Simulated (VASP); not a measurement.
## TiMo under changes of volume

One of the cells (15.373 Å³/atom); the others are scaled copies at fixed shape and fractional positions:

```xyz
2
Lattice="1.5597 -2.3253 0.0000 1.5597 2.3253 0.0000 0.0000 0.0000 4.2386" Properties=species:S:1:pos:R:3 pbc="T T T"
Mo    3.1194    0.0000    0.0000
Ti    1.5597    0.0000    2.1193
```

The cell comes from a database or a generator and needn't be the stable form of this composition.

* Program: VASP 6.6.1
* Functional: PBEsol
* Potentials or basis: VASP PAW PBE potentials, release 64 (Mo_sv, Ti_sv)
* Cutoff: 520 eV
* k mesh: 8 × 8 × 6
* Occupations: fermi-dirac, width 0.05 eV
* Spin: no spin polarisation

```tsv
volume (Å³/atom)	energy over the lowest point (meV/atom)	pressure (GPa)
14.758	?	?
15.065	3.99	4.1
15.373	0.00	0.1
15.680	3.34	-3.5
15.988	13.33	-6.8
```

**Question.** What does the run at 14.758 Å³/atom give?

**Answer.** Energy over the lowest point 16.08 meV/atom; pressure 8.5 GPa.

Worked out: A Birch-Murnaghan fit of order 2 (a polynomial in V^(-2/3)) to the other rows has its minimum at 15.38 Å³/atom with B0 = V·E''(V) = 190 GPa at fixed shape and positions, which overstates the stiffness. It gives 16.05 meV/atom at 14.758 Å³/atom, against the run's 16.08, and -dE/dV = 8.5 GPa, against 8.5.

Energies are extrapolated to zero smearing.

Caveats: the PAW data sets were made with another functional, which shifts forces and pressure a little.

Cost: 5 timed runs behind this (PBEsol equation of state; inputs of 2 atoms) took 57 to 66 s of wall time each (median 62 s), on one MPI rank of Intel Xeon Platinum 8488C (Sapphire Rapids). Launch command: `mpirun -np 1 vasp_std > vasp.out`. The hosts were shared with other jobs.
